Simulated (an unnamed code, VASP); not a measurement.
# InSe in two plane-wave programs

One calculation is typed for both programs; each brings its own data sets. How far apart do they land? The cell is taken from a series of runs on this material, whose earlier steps may have relaxed, scaled, displaced or heated it; both programs get it as it stands.

Main program and level: unnamed code; plane waves, with VASP 6.6.1 beside it; PBE.

## 1. The starting structure

The cell holds 4 atoms: 2 Se and 2 In. Its edges and angles: a = 4.028 Å, b = 4.028 Å, c = 34.000 Å, α = 90.0°, β = 90.0°, γ = 120.0°. It derives from InSe. Vacuum lies along c.

## 2. The unnamed code: single point, PBE

The unnamed code runs on its default PAW (the set named soft_2) files.

With cell and atoms fixed, the geometry can't cause a difference; cores, projectors, grids and the points listed under the comparison can.

Contents of input.yaml:

```yaml
crystal:
  lattice:
    - [4.0283608186, 0.0, 0.0]
    - [-2.0141804093, 3.4886628045, 0.0]
    - [0.0, 0.0, 34.0]
  atoms:
    - { symbol: Se, position: [0.3333333333, 0.6666666667, 0.4208345916] }
    - { symbol: In, position: [0.6666666667, 0.3333333333, 0.4589064024] }
    - { symbol: In, position: [0.6666666667, 0.3333333333, 0.5410935976] }
    - { symbol: Se, position: [0.3333333333, 0.6666666667, 0.5791654084] }
  periodic: [true, true, false]
kpoints:
  mp_grid: { grid: [18, 18, 1] }
hamiltonian:
  xc: pbe
scf:
  occupations: { method: fixed }
  n_extra_bands: 45
output:
  optics: { e_range: [0, 12], de: 0.05, sigma: 0.1 }
```

Launch:

```bash
$ dft run input.yaml --threads 3 --pin off --max-ram 92160MiB --backend cuda --devices 1 --max-vram 13GiB --events-out ev --progress --plain --runs-dir out
```

Numbers of over 12 decimals in the logs are rounded to 6 here.

The log of the run:

```text
scf.n_extra_bands = 45 over 29 filled bands (N_el = 58.0): the run solves 74 bands
GPUs: using 1 of 1 available (devices: 1).
Engine: dft, x86_64-unknown-linux-gnu
Pseudopotentials: kind: paw
Pseudopotential: Se, paw, valence charge 16, recommended cutoff 420 eV (normal), Se.paw
Pseudopotential: In, paw, valence charge 13, recommended cutoff 420 eV (normal), In.paw
Functional definition: PBE
  parameter kappa = 0.804
  parameter beta = 0.066725
  exchange = pbe_x(kappa = kappa, mu = beta*pi^2/3)
  correlation = pbe_c(beta = beta)
device memory: the entry about to start is reckoned to put 7.0 GiB on a device that reports 62.9 GiB free (of which the cap on the GPU budget leaves the run 13.0 GiB)
GPU FFT provider: cuFFT
GPU libraries: cuBLAS 13.8.2, cuFFT 12.4.0, cuSOLVER 12.3.4
Crystal: 4 atoms, lattice volume = 477.822 Å³
Basis set: ecut = 420 eV, 9353 PW (Γ)
Bands: 74, of which v1, the nominal top of the filled ones, is band 29 counted from 1 (28 counted from 0)
Symmetry: 12 space group operations
Space group: P-6m2 (ITA 187), of the structure as read, at distance tolerance 7.8e-5 Å
k-points: 37 of 324 (time reversal used)
Non-local potential: Se, projectors of the file, l = 0: 2, l = 1: 2, l = 2: 3, l = 3: 1
Non-local potential: In, projectors of the file, l = 0: 2, l = 1: 2, l = 2: 2, l = 3: 2
PAW form: soft (Blöchl's): semilocal exchange-correlation on the pseudo side does not see the compensation charge
PAW one-centre angular grid: Se, 590 points (default); XC on 64 Gauss nodes
PAW one-centre angular grid: In, 590 points (default); XC on 64 Gauss nodes
Initial density: superposition of atomic densities (neutral atoms: chi_scale 0, normalization atom), corrected by the library's trained network
Initial wavefunctions: pseudopotential atomic-orbital guess
GPU buffer pool allocated for 174960 grid points (all kernels)
GPU transforms: local potential and band sums: pruned to the plane-wave sphere, on 27×27×225
Functional: x = pbe(κ = 0.804, μ = 0.219515), c = pbe(β = 0.066725)
SCF iter   1: F=—  HF=-22135.927948 eV  |F-HF|=—  |Δ(HF+E_count)|=         —  Δρ=1.11e-3  dr2=1.26e-2  ethr=1.77e-3  ⟨swp⟩=6.2  Hψ=10114  notcnv=0  defer=1588
preconditioner: auto → Resta (q_TF=auto, 1.920 Å⁻¹)  ε∞=1.2  [insulator: Δε(μ)=1.623 eV  Ē_g=20.985 eV  n_scr=62 (ndim 8)  ℏωp=10.5 eV  f_vac=0.738  ε∞_Penn≈1.2  vacuum switching on, ρ_ref=3.2e-2 e/Å³]
SCF iter   2: F=—  HF=-22135.928413 eV  |F-HF|=—  |Δ(HF+E_count)|=   4.65e-4  Δρ=6.07e-4  dr2=1.10e-2  ethr=2.17e-5  ⟨swp⟩=3.2  Hψ=4391  notcnv=0  defer=1591
SCF iter   3: F=—  HF=-22135.926669 eV  |F-HF|=—  |Δ(HF+E_count)|=   1.74e-3  Δρ=2.94e-4  dr2=5.62e-4  ethr=1.90e-5  ⟨swp⟩=2.9  Hψ=1549  notcnv=0  defer=1591
SCF iter   4: F=—  HF=-22135.926914 eV  |F-HF|=—  |Δ(HF+E_count)|=   2.46e-4  Δρ=1.17e-4  dr2=6.79e-5  ethr=9.69e-7  ⟨swp⟩=3.3  Hψ=2381  notcnv=0  defer=1591
SCF iter   5: F=—  HF=-22135.926773 eV  |F-HF|=—  |Δ(HF+E_count)|=   1.41e-4  Δρ=3.80e-5  dr2=5.12e-6  ethr=1.17e-7  ⟨swp⟩=2.9  Hψ=2310  notcnv=0  defer=1591
SCF iter   6: F=—  HF=-22135.927002 eV  |F-HF|=—  |Δ(HF+E_count)|=   2.29e-4  Δρ=7.83e-6  dr2=2.34e-7  ethr=8.84e-9  ⟨swp⟩=3.5  Hψ=3762  notcnv=0  defer=1589
SCF iter   7: F=—  HF=-22135.927002 eV  |F-HF|=—  |Δ(HF+E_count)|=   4.42e-7  Δρ=2.29e-6  dr2=2.37e-8  ethr=4.04e-10  ⟨swp⟩=3.1  Hψ=2394  notcnv=0  defer=1588
SCF iter   8: F=—  HF=-22135.927002 eV  |F-HF|=—  |Δ(HF+E_count)|=   3.78e-8  Δρ=3.12e-7  dr2=4.31e-10  ethr=4.09e-11  ⟨swp⟩=2.6  Hψ=2431  notcnv=0  defer=1588
SCF iter   9: F=—  HF=-22135.927002 eV  |F-HF|=—  |Δ(HF+E_count)|=   1.16e-9  Δρ=1.45e-7  dr2=9.31e-11  ethr=1.00e-12  ⟨swp⟩=3.0  Hψ=2710  notcnv=0  defer=1588
SCF iter  10: F=-22135.927002 eV  HF=-22135.927002 eV  |F-HF|=1.75e-10  |Δ(HF+E_count)|=  2.33e-10  Δρ=3.53e-8  dr2=7.74e-12  ethr=1.00e-12  ⟨swp⟩=28.0  Hψ=36634  notcnv=0
SCF 1 converged in 10 iterations: F = -22135.927002 eV  dr2 = 7.74e-12
  greatest PAW one-centre occupation: 1.000 electrons in one spin orbital (limit 2), on the Se atom at site 0 (counted from 0), in its partial waves of l = 2
device memory: the entry about to start is reckoned to put 0.1 GiB on a device that reports 63.4 GiB free (of which the cap on the GPU budget leaves the run 13.0 GiB)
Optics k sum: 0 of 37 k-points
Optics k sum: 2 of 37 k-points
[...]
Optics k sum: 37 of 37 k-points
device memory: the entry about to start is reckoned to put 0.1 GiB on a device that reports 47.9 GiB free (of which the cap on the GPU budget leaves the run 13.0 GiB)
SCF converged after 10 iterations
Free energy (F): -22135.927002 eV
Harris-Foulkes:  -22135.927002 eV  (|F-HF|=1.75e-10)
Internal energy: -22135.927002 eV  (E = F + TS)
E sigma→0 (E₀):  -22135.927002 eV
Fermi energy:    -5.990188 eV
--- Per-component energies (eV) ---
  E_band       = -1634.645012
  E_kinetic    = 721.781484
  E_local      = -135854.533350  (includes V_loc(G=0)·N_el)
  E_nonlocal   = -457.048558
  E_hartree    = 67259.162979
  E_xc         = -638.176679
  E_vxc        = -393.733613  (∫ρ·V_xc dr)
  E_paw        = -12132.832432  (= ΣΔE_a)
  E_vpaw       = -169.435916  (= ΣTr[D̂ρ^β])
  E_aug_tail   = -0.001149  (compensation charges beyond the density's cutoff)
  E_ewald      = 58965.720703
  E_smearing   = -0.000000  (= −TS)
  E_closure    = -0.000000  (closes the sum)
  Σ components = -22135.927002   (vs F -22135.927002, Δ=0.00e0)
--- Band table (eV; the first three rows and the last of 37) ---
  k-point 0: bands = [... 25 lower, -6.4427, -6.3692, -6.3692, -6.0614, -4.3679, -3.1509, -0.9168 (-0.9168°), -0.9168 (-0.9168°), ... 41 higher]
  k-point 1: bands = [... 25 lower, -6.5672, -6.4819, -6.4037, -6.0310, -4.1825, -2.9643, -1.1273 (-1.1273°), -0.8846 (-0.8846°), ... 41 higher]
  k-point 2: bands = [... 25 lower, -6.9843, -6.5907, -6.5001, -5.9999, -3.8028, -2.5618, -1.5312 (-1.5312°), -0.8043 (-0.8043°), ... 41 higher]
  k-point 36: bands = [... 25 lower, -8.7203, -7.7077, -7.2501, -7.0606, -3.4168, -2.8832, -1.9451, -0.9364, ... 41 higher]
  ° read free of the cell's end (the report's vacuum.weakly_bound_levels)
```

Wall time 68 s (1 × NVIDIA H100 80GB HBM3 (shared by up to 6 runs) with 3 threads of AMD EPYC 7R13 (Zen 3), shared host); peak memory 2 GiB.

## 3. VASP: single point, PBE

The same cell, functional and mesh now go to VASP, with its own data sets.

Lines of VASP's logs that name or quote its potential files are left out.

Contents of INCAR:

```
SYSTEM = InSe
PREC = Accurate
ENCUT = 400
EDIFF = 1E-06
NELM = 120
ISMEAR = 0
SIGMA = 0.01
LREAL = .FALSE.
ALGO = Normal
GGA = PE
NBANDS = 25
LORBIT = 11
LWAVE = .FALSE.
LCHARG = .FALSE.
ISIF = 2
LDIPOL = .TRUE.
IDIPOL = 3
DIPOL = 0.5 0.5 0.5
LVHAR = .TRUE.
LASPH = .TRUE.
GGA_COMPAT = .FALSE.
EFERMI = MIDGAP
NELMDL = -8
KPAR = 2
```

Contents of POSCAR:

```
InSe
1.0
    4.0283608186      0.0000000000      0.0000000000
   -2.0141804093      3.4886628045      0.0000000000
    0.0000000000      0.0000000000     34.0000000000
Se In
2 2
Direct
    0.3333333333      0.6666666667      0.4208345916
    0.3333333333      0.6666666667      0.5791654084
    0.6666666666      0.3333333334      0.4589064024
    0.6666666666      0.3333333334      0.5410935976
```

Contents of KPOINTS:

```
Automatic mesh
0
Gamma
18 18 1
0 0 0
```

Potentials, in the order of the species: Se and In_d (PBE family, release 64).

Launch:

```bash
$ mpirun -np 2 vasp_std
```

The log of the run:

```text
[banner, memory and clock lines left out]
running    2 mpi-ranks, on    1 nodes
 distrk:  each k-point on    1 cores,    2 groups
 distr:  one band on    1 cores,    1 groups

 POSCAR found type information on POSCAR SeIn
 POSCAR found :  2 types and       4 ions
 LDA part: xc-table for (Slater+PW92), standard interpolation
 POSCAR, INCAR and KPOINTS ok, starting setup
 FFT: planning ... GRIDC
 FFT: planning ... GRID_SOFT
 FFT: planning ... GRID
 WAVECAR not read
 entering main loop
       N       E                     dE             d eps       ncg     rms          rms(c)
DAV:   1     0.271453114868E+03    0.27145E+03   -0.13302E+04  2194   0.946E+02
DAV:   2     0.158017063121E+02   -0.25565E+03   -0.25236E+03  2220   0.273E+02
DAV:   3    -0.137460710233E+02   -0.29548E+02   -0.29279E+02  2411   0.114E+02
DAV:   4    -0.146427368195E+02   -0.89667E+00   -0.89556E+00  2211   0.253E+01
DAV:   5    -0.146765140757E+02   -0.33777E-01   -0.33775E-01  2876   0.418E+00
DAV:   6    -0.146772698579E+02   -0.75578E-03   -0.75578E-03  2848   0.556E-01
DAV:   7    -0.146772813669E+02   -0.11509E-04   -0.11509E-04  2865   0.579E-02
DAV:   8    -0.146772815946E+02   -0.22765E-06   -0.22763E-06  2128   0.880E-03    0.634E+00
DAV:   9    -0.142194923750E+02    0.45779E+00   -0.10672E+00  2480   0.161E+01    0.393E+00
DAV:  10    -0.142080343584E+02    0.11458E-01   -0.47955E-01  2630   0.486E+00    0.850E-01
DAV:  11    -0.142028150230E+02    0.52193E-02   -0.48083E-02  2819   0.256E+00    0.538E-01
DAV:  12    -0.142036469950E+02   -0.83197E-03   -0.73922E-03  2080   0.446E-01    0.106E-01
DAV:  13    -0.142036525574E+02   -0.55624E-05   -0.44067E-04  2906   0.208E-01    0.663E-02
DAV:  14    -0.142037102553E+02   -0.57698E-04   -0.26540E-04  2079   0.952E-02    0.182E-02
[...]
DAV:  18    -0.142039180115E+02   -0.10683E-03   -0.11469E-05  1760   0.124E-02    0.193E-03
DAV:  19    -0.142039422017E+02   -0.24190E-04   -0.12807E-06  1866   0.572E-03    0.157E-03
DAV:  20    -0.142039620382E+02   -0.19836E-04   -0.52028E-07  1546   0.275E-03    0.747E-04
DAV:  21    -0.142039723886E+02   -0.10350E-04   -0.24472E-07  1653   0.319E-03    0.650E-04
DAV:  22    -0.142039784646E+02   -0.60759E-05   -0.13919E-07  1541   0.230E-03    0.405E-04
DAV:  23    -0.142039802396E+02   -0.17750E-05   -0.62984E-08  1593   0.104E-03    0.239E-04
DAV:  24    -0.142039817651E+02   -0.15255E-05   -0.34791E-08  1363   0.996E-04    0.169E-04
DAV:  25    -0.142039824116E+02   -0.64649E-06   -0.96085E-09  1329   0.535E-04
   1 F= -.14203982E+02 E0= -.14203982E+02  d E =0.000000E+00
```

Parts of OUTCAR (step 3):

```text
ion  position               nearest neighbor table
   1  0.333  0.667  0.421-   3 2.66   3 2.66   3 2.66
   2  0.333  0.667  0.579-   4 2.66   4 2.66   4 2.66
   3  0.667  0.333  0.459-   1 2.66   1 2.66   1 2.66   4 2.79
   4  0.667  0.333  0.541-   2 2.66   2 2.66   2 2.66   3 2.79

  LATTYP: Found a hexagonal cell.
 ALAT       =     4.0283608186
 C/A-ratio  =     8.4401575557

 Subroutine GETGRP returns: Found 12 space group operations
 (whereof 12 operations were pure point group operations)

The static configuration has the point symmetry D_3h.

 Found     37 irreducible k-points:

   k-points           NKPTS =     37   k-points in BZ     NKDIM =     37   number of bands    NBANDS=     25

   dimension x,y,z NGX =    28 NGY =   28 NGZ =  224
   dimension x,y,z NGXF=    56 NGYF=   56 NGZF=  448

   ENCUT  =  400.0 eV  29.40 Ry    5.42 a.u.   6.57  6.57 55.45*2*pi/ulx,y,z

   NELECT =      38.0000    total number of electrons

 k-points in reciprocal lattice and weights: Automatic mesh
   0.00000000  0.00000000  0.00000000       0.003
   0.05555556 -0.00000000  0.00000000       0.019
   0.11111111 -0.00000000  0.00000000       0.019
   0.16666667  0.00000000  0.00000000       0.019
   0.22222222 -0.00000000  0.00000000       0.019
   0.27777778  0.00000000  0.00000000       0.019
   0.33333333  0.00000000  0.00000000       0.019
   0.38888889  0.00000000  0.00000000       0.019
   0.44444444 -0.00000000  0.00000000       0.019
[...]
0.33333333  0.27777778  0.00000000       0.037
   0.33333333  0.33333333  0.00000000       0.006

 dipolmoment           0.000000      0.000000     -0.000000 electrons x Angstroem

 average (electrostatic) potential at core
       1 -61.0683       2 -61.0683       3-104.1996       4-104.1996

 E-fermi :  -2.9035

 k-point     1 :       0.0000    0.0000    0.0000
  band No.  band energies     occupation
    ...
     15      -4.1662      2.00000
     16      -4.1662      2.00000
     17      -4.0926      2.00000
     18      -4.0926      2.00000
     19      -3.7818      2.00000
     20      -2.0980      0.00000
     21      -0.8808      0.00000
     22       1.3575      0.00000
     23       1.3575      0.00000
     24       1.8879      0.00000
    ...

 k-point     2 :       0.0556   -0.0000    0.0000
  band No.  band energies     occupation
    ...
     15      -4.3719      2.00000
     16      -4.2914      2.00000
     17      -4.2055      2.00000
     18      -4.1272      2.00000
     19      -3.7508      2.00000
     20      -1.9117      0.00000
     21      -0.6940      0.00000
     22       1.1478      0.00000
     23       1.3900      0.00000
     24       1.9089      0.00000
    ...

 k-point     3 :       0.1111   -0.0000    0.0000
  band No.  band energies     occupation
    ...
     15      -4.8248      2.00000
     16      -4.7093      2.00000
     17      -4.3144      2.00000
     18      -4.2237      2.00000
     19      -3.7190      2.00000
     20      -1.5305      0.00000
     21      -0.2910      0.00000
     22       0.7448      0.00000
     23       1.4711      0.00000
     24       1.8752      0.00000
    ...

  Total        0.9393519      0.9393519      0.5633140      0.0000000     -0.0000000      0.0000000
  in kB        3.1497248      3.1497248      1.8888385      0.0000000     -0.0000000      0.0000000
  external PRESSURE =       2.7294294 kB  Pullay stress =       0.0000000 kB

  energy-cutoff  :      400.00
  volume of cell :      477.82
      direct lattice vectors                 reciprocal lattice vectors
     4.028360819  0.000000000  0.000000000     0.248239928  0.143321389  0.000000000
    -2.014180409  3.488662805  0.000000000     0.000000000  0.286642779  0.000000000
     0.000000000  0.000000000 34.000000000     0.000000000  0.000000000  0.029411765

 POSITION                                       TOTAL-FORCE (eV/Angst)
 -----------------------------------------------------------------------------------
     -0.00000      2.32578     14.30838         0.000000     -0.000000     -0.088624
     -0.00000      2.32578     19.69162         0.000000      0.000000      0.088624
      2.01418      1.16289     15.60282        -0.000000     -0.000000     -0.046054
      2.01418      1.16289     18.39718        -0.000000     -0.000000      0.046054
 -----------------------------------------------------------------------------------
    total drift:                                0.000000     -0.000000     -0.000000

  FREE ENERGIE OF THE ION-ELECTRON SYSTEM (eV)
  ---------------------------------------------------
  free  energy   TOTEN  =       -14.2039824116 eV

  energy  without entropy=      -14.2039824116  energy(sigma->0) =      -14.20398241

 vacuum level on the upper side and lower side of the slab         2.279         2.279

 total charge
# of ion       s       p       d       tot
------------------------------------------
    1        1.471   2.332   0.021   3.824
    2        1.471   2.332   0.021   3.824
    3        0.858   0.656   9.882  11.396
    4        0.858   0.656   9.882  11.396
--------------------------------------------------
tot          4.658   5.976  19.806  30.440

[... 3 further parts left out ...]
```

## 4. Differences

Known differences besides the potentials themselves: fixed occupations in the unnamed code, narrow Gaussian smearing in VASP; the unnamed code cuts the interaction across the vacuum, VASP repeats the sheet with a dipole correction (LDIPOL); the data sets hold 58 valence electrons in the unnamed code (on its default PAW (the set named soft_2) files) and 38 in VASP; the cutoff is 420 eV in the unnamed code and 400 eV in VASP. Total energies have different zeros and are not compared.

Compared:

```csv
quantity,unnamed code,VASP,difference
gap on the k mesh (eV),1.622,1.611,+0.011
```

A gap on the mesh is an upper bound, since the band edges may lie between its points. Where the cell holds vacuum, a pressure given here is an average over it and none of the material.

## 5. Results

* difference in gap on the k mesh (single point, PBE): 0.011 eV

**Reading.** The difference in gap on the k mesh is 0.011 eV (single point, PBE), within the 0.08 eV picked in this series as the mark of a large difference. The data sets hold unlike numbers of valence electrons (58 in the unnamed code and 38 in VASP), so part of the differences may come from the potentials. How closely two codes agree says nothing of how well the functional describes the real material.

[Lines on the potential files, build, host, timing and source positions are cut from VASP's logs without a mark.]

[Logs are printed without paths, hosts, clocks, repeated set-up lines and the standing remarks that a program may print on its own settings, such as how far it seeks lower states.]

[Hosts, paths, dates, database ids (printed as entryN), source tags and the programs' standing remarks are cut or masked in the printed files.]

[VASP runs that did not converge can be left out without a line of their own.]
